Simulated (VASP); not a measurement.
# CsCaN3O6 (R3) in VASP: single point with PBEsol

Aim: the single point of CsCaN3O6 with PBEsol.

All numbers are computed with VASP 6.6.1; they aren't measurements. Logs are shortened: lines on timing, memory, paths and dates and some standing lists are left out, and cuts for length are marked.

### Step 1. The cell of the first run

The structure is trigonal, space group R3 (No. 146). Conventional cell: a = 7.911 Å, b = 7.911 Å, c = 9.754 Å, α = 90.00°, β = 90.00°, γ = 120.00°. Cs (site symmetry 3) has 12 O at 3.22 to 3.43 Å and 12 N at 3.87 to 4.08 Å within 4.2 Å. Within 3.6 Å of Ca (site symmetry 3) lie 12 O at 2.54 to 3.52 Å and 6 N at 2.62 to 3.02 Å. N (site symmetry 1) has 2 O at 1.27 Å within 1.7 Å. Within 1.7 Å of O (site symmetry 1) lie 1 N at 1.27 Å. O (site symmetry 1) has 1 N at 1.27 Å within 1.7 Å.

### Step 2. Single point, PBEsol

INCAR reads:

```
PREC = Accurate
ENCUT = 910
EDIFF = 1E-6
ISMEAR = 0
SIGMA = 0.01
LREAL = False
LASPH = True
NELM = 120
ALGO = Normal
ISIF = 2
LWAVE = False
LCHARG = False
GGA = PS
NBANDS = 46
GGA_COMPAT = False
```

KPOINTS reads:

```
regular mesh
0
Gamma
  3 3 3
```

POSCAR reads:

```
CsCaN3O6
1.0
    3.9556890000      2.2838180000      3.2514080000
   -3.9556890000      2.2838180000      3.2514080000
    0.0000000000     -4.5676360000      3.2514080000
Cs Ca N O
1 1 3 6
Direct
    0.9998430000      0.9998430000      0.9998430000
    0.4675680000      0.4675680000      0.4675680000
    0.5169880000      0.4897340000      0.9306820000
    0.4897340000      0.9306820000      0.5169880000
    0.9306820000      0.5169880000      0.4897340000
    0.0552410000      0.5194770000      0.6780470000
    0.6780470000      0.0552410000      0.5194770000
    0.2958010000      0.0499170000      0.5082640000
    0.0499170000      0.5082640000      0.2958010000
    0.5194770000      0.6780470000      0.0552410000
    0.5082640000      0.2958010000      0.0499170000
```

Potentials or basis: VASP PAW PBE potentials, release 64 (Cs_sv, Ca_sv, N_h, O_h).

Started as:

```bash
$ cat potpaw_PBE.64/Cs_sv/POTCAR potpaw_PBE.64/Ca_sv/POTCAR potpaw_PBE.64/N_h/POTCAR potpaw_PBE.64/O_h/POTCAR > POTCAR
$ mpirun -np 1 vasp_std > vasp.out
```

OUTCAR:

```text
PREC = Accurate
   ENCUT = 910
   EDIFF = 1E-6
   ISMEAR = 0
   LREAL = False
   LASPH = True
   NELM = 120
   ISIF = 2
   GGA = PS

 ion  position               nearest neighbor table
   1  1.000  1.000  1.000-
   2  0.468  0.468  0.468-
   3  0.517  0.490  0.931-  10 1.27  11 1.27
   4  0.490  0.931  0.517-   7 1.27   8 1.27
   5  0.931  0.517  0.490-   6 1.27   9 1.27
   6  0.055  0.519  0.678-   5 1.27
   7  0.678  0.055  0.519-   4 1.27
   8  0.296  0.050  0.508-   4 1.27
   9  0.050  0.508  0.296-   5 1.27
  10  0.519  0.678  0.055-   3 1.27
  11  0.508  0.296  0.050-   3 1.27

  LATTYP: Found a trigonal (rhomboedric) cell.
 ALAT       =     5.6066883366
 COS(alpha) =     0.0044537420

  Lattice vectors:

 A1 = (   3.9556890000,   2.2838180000,   3.2514080000)
 A2 = (  -3.9556890000,   2.2838180000,   3.2514080000)
 A3 = (   0.0000000000,  -4.5676360000,   3.2514080000)

Analysis of symmetry for initial positions (statically):
=====================================================================
 Subroutine PRICEL returns:
 Original cell was already a primitive cell.

 Routine SETGRP: Setting up the symmetry group for a
 trigonal (rhombohedral) supercell.

 Subroutine GETGRP returns: Found  3 space group operations
 (whereof  3 operations were pure point group operations)
 out of a pool of 12 trial point group operations.

The static configuration has the point symmetry C_3 .

Analysis of symmetry for dynamics (positions and initial velocities):
=====================================================================
 Subroutine PRICEL returns:
 Original cell was already a primitive cell.

 Routine SETGRP: Setting up the symmetry group for a
 trigonal (rhombohedral) supercell.

 Subroutine GETGRP returns: Found  3 space group operations
 (whereof  3 operations were pure point group operations)
 out of a pool of 12 trial point group operations.

The dynamic configuration has the point symmetry C_3 .

 Subroutine INISYM returns: Found  3 space group operations
 (whereof  3 operations are pure point group operations),
 and found     1 'primitive' translations

----------------------------------------------------------------------------------------

                                     Primitive cell

  volume of cell :     176.2408

  direct lattice vectors                    reciprocal lattice vectors
     3.955689000  2.283818000  3.251408000     0.126400230  0.072977210  0.102519688
    -3.955689000  2.283818000  3.251408000    -0.126400230  0.072977210  0.102519688
     0.000000000 -4.567636000  3.251408000     0.000000000 -0.145954421  0.102519688

  length of vectors
     5.606688337  5.606688337  5.606688203     0.178361929  0.178361929  0.178361934

  position of ions in fractional coordinates (direct lattice)
     0.999843000  0.999843000  0.999843000
     0.467568000  0.467568000  0.467568000
     0.516988000  0.489734000  0.930682000
     0.489734000  0.930682000  0.516988000
     0.930682000  0.516988000  0.489734000
     0.055241000  0.519477000  0.678047000
     0.678047000  0.055241000  0.519477000
     0.295801000  0.049917000  0.508264000
     0.049917000  0.508264000  0.295801000
     0.519477000  0.678047000  0.055241000
     0.508264000  0.295801000  0.049917000

  ion indices of the primitive-cell ions
   primitive index   ion index
                 1           1
                 2           2
                 3           3
                 4           4
                 5           5
                 6           6
                 7           7
                 8           8
                 9           9
                10          10
                11          11

----------------------------------------------------------------------------------------

 KPOINTS: regular mesh

Automatic generation of k-mesh.
 Grid dimensions read from file:
 generate k-points for:    3    3    3

 Generating k-lattice:

  Cartesian coordinates                     Fractional coordinates (reciprocal lattice)
     0.042133410  0.024325737  0.034173229     0.333333333  0.000000000  0.000000000
    -0.042133410  0.024325737  0.034173229     0.000000000  0.333333333  0.000000000
     0.000000000 -0.048651474  0.034173229     0.000000000  0.000000000  0.333333333

  Length of vectors
     0.059453976  0.059453976  0.059453978

  Shift w.r.t. Gamma in fractional coordinates (k-lattice)
     0.000000000  0.000000000  0.000000000

 Subroutine IBZKPT returns following result:
 ===========================================

 Found      6 irreducible k-points:

 Following reciprocal coordinates:
            Coordinates               Weight
  0.000000  0.000000  0.000000      1.000000
  0.333333  0.000000  0.000000      6.000000
  0.333333  0.333333  0.000000      6.000000
 -0.333333  0.333333  0.000000      6.000000
  0.333333  0.333333  0.333333      2.000000
 -0.333333  0.333333  0.333333      6.000000
   k-points           NKPTS =      6   k-points in BZ     NKDIM =      6   number of bands    NBANDS=     46
   number of dos      NEDOS =    301   number of ions     NIONS =     11
   total plane-waves  NPLWV = 175616
   dimension x,y,z NGX =    56 NGY =   56 NGZ =   56
   dimension x,y,z NGXF=   112 NGYF=  112 NGZF=  112
   ions per type =               1   1   3   6
   NGX,Y,Z   is equivalent  to a cutoff of  16.60, 16.60, 16.60 a.u.
   NGXF,Y,Z  is equivalent  to a cutoff of  33.21, 33.21, 33.21 a.u.
 SYSTEM =  unknown system
   PREC   = accura    normal or accurate (medium, high low for compatibility)
   ISTART =      0    job   : 0-new  1-cont  2-samecut
   ICHARG =      2    charge: 1-file 2-atom 10-const
   ISPIN  =      1    spin polarized calculation?
   LNONCOLLINEAR =      F non collinear calculations
   LSORBIT =      F    spin-orbit coupling
   LASPH  =      T    aspherical Exc in radial PAW
   ENCUT  =  910.0 eV  66.88 Ry    8.18 a.u.  13.79 13.79 13.79*2*pi/ulx,y,z
   NELM   =    120;   NELMIN=  2; NELMDL= -5     # of ELM steps
   EDIFF  = 0.1E-05   stopping-criterion for ELM
   LREAL  =      F    real-space projection
   EDIFFG = 0.1E-04   stopping-criterion for IOM
   NSW    =      0    number of steps for IOM
   IBRION =     -1    ionic relax: 0-MD 1-quasi-New 2-CG
   NFREE  =      0    steps in history (QN), initial steepest desc. (CG)
   ISIF   =      2    stress and relaxation
   ISYM   =      2    0-nonsym 1-usesym 2-fastsym
   POTIM  = 0.5000    time-step for ionic-motion
   TEBEG  =    0.0;   TEEND  =   0.0 temperature during run
   PSTRESS=    0.0 pullay stress
   NELECT =      70.0000    total number of electrons
   NUPDOWN=      -1.0000    fix difference up-down
   EMIN   =  10.00;   EMAX   =-10.00  energy-range for DOS
   EFERMI =   0.00;   METHOD = LEGACY
   ISMEAR =     0;   SIGMA  =   0.01  broadening in eV -4-tet -1-fermi 0-gaus
   EFERMI_NEDOS =   21; number of points for ismear=-14 and -15
   IALGO  =     38    algorithm
   IMIX   =      4    mixing-type and parameters
     AMIX     =   0.40;   BMIX     =  1.00
     AMIX_MAG =   1.60;   BMIX_MAG =  1.00
  volume/ion in A,a.u.               =      16.02       108.12
  Fermi-wavevector in a.u.,A,eV,Ry     =   1.203387  2.274072 19.703152  1.448141
  Thomas-Fermi vector in A             =   2.339142
   LORBIT       =      0    0 simple, 1 ext, 2 COOP (PROOUT), +10 PAW based schemes
   GGA     = PS    functional components
   LHFCALC =     F    Hartree Fock is set to
   AEXX    =    0.0000 exact exchange contribution
   IVDW    =     0    specifies the selected vdW correction
   LEPSILON=     F    determine dielectric tensor
   LRPA    =     F    only Hartree local field effects (RPA)
 non-spin polarized calculation
 Gauss-broadening in eV      SIGMA  =   0.01
  energy-cutoff  :      910.00
  volume of cell :      176.24
 maximum number of plane-waves:     11043
   NGX = 27   NGY = 27   NGZ = 27

 number of electron      70.0000003 magnetization

 Free energy of the ion-electron system (eV)
  ---------------------------------------------------
  ext. energy  EPLUGINS =         0.00000000
  ---------------------------------------------------
  free energy    TOTEN  =       -72.58032563 eV

  energy without entropy =      -72.58032563  energy(sigma->0) =      -72.58032563

 E-fermi :   0.4301     XC(G=0):  -8.9194

 val. band max:        0.3575408468   @ k =   0.3333   0.3333   0.3333
 cond. band min:       3.0235944776   @ k =   0.3333   0.0000   0.0000
 fundamental gap:      2.6660536308
 Fermi energy:         0.4301385271

 k-point     1 :       0.0000    0.0000    0.0000
  band No.  band energies     occupation
      1     -38.0518      2.00000
      2     -23.4857      2.00000
      3     -23.3939      2.00000
      4     -23.3939      2.00000
      5     -19.2737      2.00000
      6     -19.2551      2.00000
[... 38 lines left out ...]
     45       7.7666      0.00000
     46       7.7666      0.00000

 k-point     2 :       0.3333    0.0000    0.0000
  band No.  band energies     occupation
      1     -38.0517      2.00000
      2     -23.4695      2.00000
      3     -23.4249      2.00000
      4     -23.3926      2.00000
      5     -19.2682      2.00000
      6     -19.2444      2.00000
[... 38 lines left out ...]
     45       7.8943      0.00000
     46       8.1784      0.00000

 k-point     3 :       0.3333    0.3333    0.0000
  band No.  band energies     occupation
      1     -38.0516      2.00000
      2     -23.4580      2.00000
      3     -23.4334      2.00000
      4     -23.4089      2.00000
      5     -19.2537      2.00000
      6     -19.2236      2.00000
[... 38 lines left out ...]
     45       8.1215      0.00000
     46       8.4661      0.00000

 k-point     4 :      -0.3333    0.3333    0.0000
  band No.  band energies     occupation
      1     -38.0516      2.00000
      2     -23.4602      2.00000
      3     -23.4305      2.00000
      4     -23.4097      2.00000
      5     -19.2523      2.00000
      6     -19.2239      2.00000
[... 38 lines left out ...]
     45       8.2368      0.00000
     46       8.4424      0.00000

 k-point     5 :       0.3333    0.3333    0.3333
  band No.  band energies     occupation
      1     -38.0514      2.00000
      2     -23.4500      2.00000
      3     -23.4332      2.00000
      4     -23.4304      2.00000
      5     -19.2438      2.00000
      6     -19.1963      2.00000
[... 38 lines left out ...]
     45       8.0765      0.00000
     46       8.2078      0.00000

 k-point     6 :      -0.3333    0.3333    0.3333
  band No.  band energies     occupation
      1     -38.0514      2.00000
      2     -23.4538      2.00000
      3     -23.4319      2.00000
      4     -23.4279      2.00000
      5     -19.2346      2.00000
      6     -19.1944      2.00000
[... 38 lines left out ...]
     45       8.1245      0.00000
     46       8.2316      0.00000

------------------------ aborting loop because EDIFF is reached ----------------------------------------

  FORCE on cell =-STRESS in cart. coord.  units (eV):
  Direction    XX          YY          ZZ          XY          YZ          ZX
  --------------------------------------------------------------------------------------
  -------------------------------------------------------------------------------------
  Total       -3.6601367     -3.6601363     -3.8673146      0.0000014      0.0000000      0.0000000
  in kB      -33.2737333    -33.2737301    -35.1571560      0.0000126      0.0000000      0.0000000
  external PRESSURE =     -33.9015398 kB  Pullay stress =       0.0000000 kB

 VOLUME and BASIS-vectors are now :
 -----------------------------------------------------------------------------
  energy-cutoff  :      910.00
  volume of cell :      176.24
      direct lattice vectors                 reciprocal lattice vectors
     3.955689000  2.283818000  3.251408000     0.126400230  0.072977210  0.102519688
    -3.955689000  2.283818000  3.251408000    -0.126400230  0.072977210  0.102519688
     0.000000000 -4.567636000  3.251408000     0.000000000 -0.145954421  0.102519688

 POSITION                                       TOTAL-FORCE (eV/Angst)
 -----------------------------------------------------------------------------------
      0.00000      0.00000      9.75269         0.000000     -0.000000     -0.016812
      0.00000      0.00000      4.56076         0.000000     -0.000000     -0.056336
      0.10781     -1.95185      6.29929        -0.022130     -0.658103      0.432634
     -1.74425      0.88256      6.29929        -0.558869      0.348216      0.432634
      1.63644      1.06929      6.29929         0.580999      0.309886      0.432634
     -1.83637     -1.78452      4.07325        -0.262423      0.433591     -0.640924
      2.46363     -0.69809      4.07325        -0.244290     -0.444060     -0.640924
      0.97264     -1.53201      2.77664         0.719532      0.124047      0.232672
     -1.81308     -0.07633      2.77664        -0.252338     -0.685156      0.232672
     -0.62725      2.48261      4.07325         0.506712      0.010469     -0.640924
      0.84044      1.60834      2.77664        -0.467194      0.561109      0.232672
 -----------------------------------------------------------------------------------
    total drift:                                0.000003      0.000001     -0.001302

  FREE ENERGIE OF THE ION-ELECTRON SYSTEM (eV)
  ---------------------------------------------------
  free  energy   TOTEN  =       -72.5803256287 eV

  energy  without entropy=      -72.5803256287  energy(sigma->0) =      -72.58032563
```

Wall time 1.9 min (1 thread of Intel Xeon Platinum 8488C (Sapphire Rapids), shared host); peak memory 0.47 GiB.

Results:

```yaml
Free_energy: -72.5803 eV
Pressure: -3.4 GPa
Largest_force: 0.817 eV/Å
Band_gap_on_the_k_mesh: 2.67 eV (least direct gap 2.73 eV)
```

Forces on the atoms (eV/Å):
```
Cs   0.000  0.000 -0.017
Ca   0.000  0.000 -0.056
N   -0.022 -0.658  0.433
N   -0.559  0.348  0.433
N    0.581  0.310  0.433
O   -0.262  0.434 -0.641
O   -0.244 -0.444 -0.641
O    0.720  0.124  0.233
O   -0.252 -0.685  0.233
O    0.507  0.010 -0.641
O   -0.467  0.561  0.233
```

Caveat: the cutoff is under 1.25 times the usual one of these potentials, so pressure, stress and relaxed cells hold a basis-set (Pulay) error; the cell stands under tension; the PAW data sets were made with another functional, which shifts forces and pressure a little; spin-orbit coupling is left out, which moves the levels of the heavy elements; an odd mesh through Γ misses points on the zone boundary, where band edges can lie.
